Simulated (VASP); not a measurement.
A run of VASP 6.6.1:

Contents of INCAR:

```
PREC     = Accurate       # precision mode
ENCUT    = 520            # plane-wave cutoff, eV
EDIFF    = 1E-6           # SCF threshold, eV
ISMEAR   = -1             # smearing method
SIGMA    = 0.1            # smearing width, eV
LREAL    = False          # projectors in reciprocal space
LASPH    = True           # aspherical terms in the spheres
NELM     = 60             # most SCF steps
ALGO     = Normal         # electronic algorithm
ISIF     = 2              # what is computed and relaxed
LWAVE    = False          # write WAVECAR
LCHARG   = False          # write CHGCAR
GGA      = PS             # functional
NBANDS   = 18             # bands
```

Contents of KPOINTS:

```
regular mesh
0
Gamma
  14 14 14
```

Contents of POSCAR:

```
ScCd
1.0
    3.4563041592      0.0000000000      0.0000000000
    0.0000000000      3.4563041592      0.0000000000
    0.0000000000      0.0000000000      3.4563041592
Sc Cd
1 1
Direct
    0.5000000000      0.5000000000      0.5000000000
    0.0000000000      0.0000000000      0.0000000000
```

Potentials or basis: VASP PAW PBE potentials, release 64 (Sc_sv, Cd).

The run is started by

```bash
$ cat potpaw_PBE.64/Sc_sv/POTCAR potpaw_PBE.64/Cd/POTCAR > POTCAR
$ mpirun -np 1 vasp_std > vasp.out
```

Hardware: 1 thread of Intel Xeon 6975P-C (shared host).

Q: Estimate the wall time of this run.

A: It took 66 s on 1 thread of Intel Xeon 6975P-C, on a shared host, peak memory 0.23 GiB. Counts: scf iterations 12, k points 120.
